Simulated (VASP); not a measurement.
# TlIn (R-3m) in VASP: a series of runs, part 2 of 2

VASP 6.6.1. Earlier steps stand in the parts before.

## Step 3: Single point, PBEsol (biaxial strain in the a-b plane: +4.0 %)

The input, INCAR:

```
SYSTEM = TlIn
PREC = Accurate ; ENCUT = 520
EDIFF = 1E-6 ; ISMEAR = 0
SIGMA = 0.1 ; LREAL = .False.
LASPH = .True. ; NELM = 60
ALGO = Fast ; ISIF = 2
LWAVE = .False. ; LCHARG = .False.
GGA = PS ; NBANDS = 48
```

The input, KPOINTS:

```
regular mesh
0
Gamma
  12 12 2
  0 0 0
```

The input, POSCAR:

```
TlIn
1.0
    3.4965119886      0.0000000000      0.0000000000
   -1.7482559943      3.0280682068      0.0000000000
    0.0000000000      0.0000000000     16.1387906487
Tl In
3 3
Direct
    0.6666666667      0.3333333333      0.8333333333
    0.3333333333      0.6666666667      0.1666666667
    0.0000000000      0.0000000000      0.5000000000
    0.0000000000      0.0000000000      0.0000000000
    0.6666666667      0.3333333333      0.3333333333
    0.3333333333      0.6666666667      0.6666666667
```

Potentials or basis: VASP PAW PBE potentials, release 64 (Tl_d, In_d).

The run is started by

```bash
$ cat potpaw_PBE.64/Tl_d/POTCAR potpaw_PBE.64/In_d/POTCAR > POTCAR
$ mpirun -np 1 vasp_std > vasp.out
```

OUTCAR:

```text
SYSTEM = TlIn
   PREC = Accurate
   ENCUT = 520
   EDIFF = 1E-6
   ISMEAR = 0
   LREAL = .False.
   LASPH = .True.
   NELM = 60
   ISIF = 2
   GGA = PS

 ion  position               nearest neighbor table
   1  0.667  0.333  0.833-   6 3.36   6 3.36   6 3.36   4 3.36   4 3.36   4 3.36
   2  0.333  0.667  0.167-   5 3.36   5 3.36   5 3.36   4 3.36   4 3.36   4 3.36
   3  0.000  0.000  0.500-   5 3.36   6 3.36   5 3.36   6 3.36   5 3.36   6 3.36
   4  0.000  0.000  0.000-   1 3.36   2 3.36   1 3.36   2 3.36   1 3.36   2 3.36
   5  0.667  0.333  0.333-   2 3.36   2 3.36   2 3.36   3 3.36   3 3.36   3 3.36
   6  0.333  0.667  0.667-   1 3.36   1 3.36   1 3.36   3 3.36   3 3.36   3 3.36

  LATTYP: Found a hexagonal cell.
 ALAT       =     3.4965119886
 C/A-ratio  =     4.6156829152

  Lattice vectors:

 A1 = (   3.4965119886,   0.0000000000,   0.0000000000)
 A2 = (  -1.7482559943,   3.0280682068,   0.0000000000)
 A3 = (   0.0000000000,   0.0000000000,  16.1387906487)

Analysis of symmetry for initial positions (statically):
=====================================================================
 Subroutine PRICEL returns following result:

  LATTYP: Found a trigonal (rhomboedric) cell.
 ALAT       =     5.7458908214
 COS(alpha) =     0.8148493211

  Lattice vectors:

 A1 = (   1.7482559946,  -1.0093560691,  -5.3795968840)
 A2 = (  -1.7482559950,  -1.0093560685,  -5.3795968807)
 A3 = (   0.0000000003,   2.0187121377,  -5.3795968840)

   3 primitive cells build up your supercell.

 Routine SETGRP: Setting up the symmetry group for a
 hexagonal supercell.

 Subroutine GETGRP returns: Found 12 space group operations
 (whereof 12 operations were pure point group operations)
 out of a pool of 24 trial point group operations.

The static configuration has the point symmetry D_3d.

Analysis of symmetry for dynamics (positions and initial velocities):
=====================================================================
[... 143 lines left out ...]
  Fermi-wavevector in a.u.,A,eV,Ry     =   1.260518  2.382034 21.618383  1.588906
  Thomas-Fermi vector in A             =   2.394024
   LORBIT       =      0    0 simple, 1 ext, 2 COOP (PROOUT), +10 PAW based schemes
   GGA     = PS    functional components
   LHFCALC =     F    Hartree Fock is set to
   AEXX    =    0.0000 exact exchange contribution
   IVDW    =     0    specifies the selected vdW correction
   LEPSILON=     F    determine dielectric tensor
   LRPA    =     F    only Hartree local field effects (RPA)
 non-spin polarized calculation
 RMM-DIIS sequential band-by-band and
 Gauss-broadening in eV      SIGMA  =   0.10
  energy-cutoff  :      520.00
  volume of cell :      170.87
 maximum number of plane-waves:      4669
 NGX is ok and might be reduce to    28
   NGX = 13   NGY = 13   NGZ = 61

 number of electron      78.0000009 magnetization

 Free energy of the ion-electron system (eV)
  ---------------------------------------------------
  ext. energy  EPLUGINS =         0.00000000
  ---------------------------------------------------
  free energy    TOTEN  =       -16.68087292 eV

  energy without entropy =      -16.66397088  energy(sigma->0) =      -16.67242190

 E-fermi :   6.3703     XC(G=0): -10.1953

 val. band max:        6.3672165156   @ k =   0.3333   0.3333   0.0000
 cond. band min:       6.3785589762   @ k =   0.3333   0.3333   0.0000
 fundamental gap:      0.0113424606
 Fermi energy:         6.3703335192

 k-point     1 :       0.0000    0.0000    0.0000
  band No.  band energies     occupation
      1      -8.0621      2.00000
      2      -8.0533      2.00000
      3      -8.0532      2.00000
      4      -8.0107      2.00000
      5      -8.0107      2.00000
      6      -8.0083      2.00000
[... 1213 lines left out ...]
     47      11.7063      0.00000
     48      12.0368      0.00000

 [... further k-points ...]

------------------------ aborting loop because EDIFF is reached ----------------------------------------

  FORCE on cell =-STRESS in cart. coord.  units (eV):
  Direction    XX          YY          ZZ          XY          YZ          ZX
  --------------------------------------------------------------------------------------
  -------------------------------------------------------------------------------------
  Total       -2.5081944     -2.5081944     -0.5768308      0.0000000     -0.0000000     -0.0000000
  in kB      -23.5179855    -23.5179855     -5.4086314      0.0000000     -0.0000000     -0.0000000
  external PRESSURE =     -17.4815341 kB  Pullay stress =       0.0000000 kB

 VOLUME and BASIS-vectors are now :
 -----------------------------------------------------------------------------
  energy-cutoff  :      520.00
  volume of cell :      170.87
      direct lattice vectors                 reciprocal lattice vectors
     3.496511989  0.000000000  0.000000000     0.285999305  0.165121776  0.000000000
    -1.748255994  3.028068207  0.000000000     0.000000000  0.330243552  0.000000000
     0.000000000  0.000000000 16.138790649     0.000000000  0.000000000  0.061962511

 POSITION                                       TOTAL-FORCE (eV/Angst)
 -----------------------------------------------------------------------------------
      1.74826      1.00936     13.44899        -0.000000     -0.000000      0.000000
     -0.00000      2.01871      2.68980        -0.000000      0.000000     -0.000000
      0.00000      0.00000      8.06940         0.000000      0.000000     -0.000000
      0.00000      0.00000      0.00000        -0.000000      0.000000     -0.000000
      1.74826      1.00936      5.37960        -0.000000      0.000000      0.000000
     -0.00000      2.01871     10.75919         0.000000      0.000000     -0.000000
 -----------------------------------------------------------------------------------
    total drift:                               -0.000000      0.000000      0.000000

  FREE ENERGIE OF THE ION-ELECTRON SYSTEM (eV)
  ---------------------------------------------------
  free  energy   TOTEN  =       -16.6808729184 eV

  energy  without entropy=      -16.6639708848  energy(sigma->0) =      -16.67242190
```

Wall time 7.1 min (1 thread of Intel Xeon Platinum 8259CL at 2.50GHz (Skylake/Cascade Lake), shared host); peak memory 0.45 GiB.

What came out:

```yaml
Free_energy: -16.6809 eV
Pressure: -1.7 GPa
Band_gap_on_the_k_mesh: zero (bands 39 and 40 overlap by 5.43 eV)
```

Caveat: the cell differs from its parent crystal (biaxial strain in the a-b plane: +4.0 %); the PAW data sets were made with another functional, which shifts forces and pressure a little; spin-orbit coupling is left out, which moves the levels of the heavy elements.
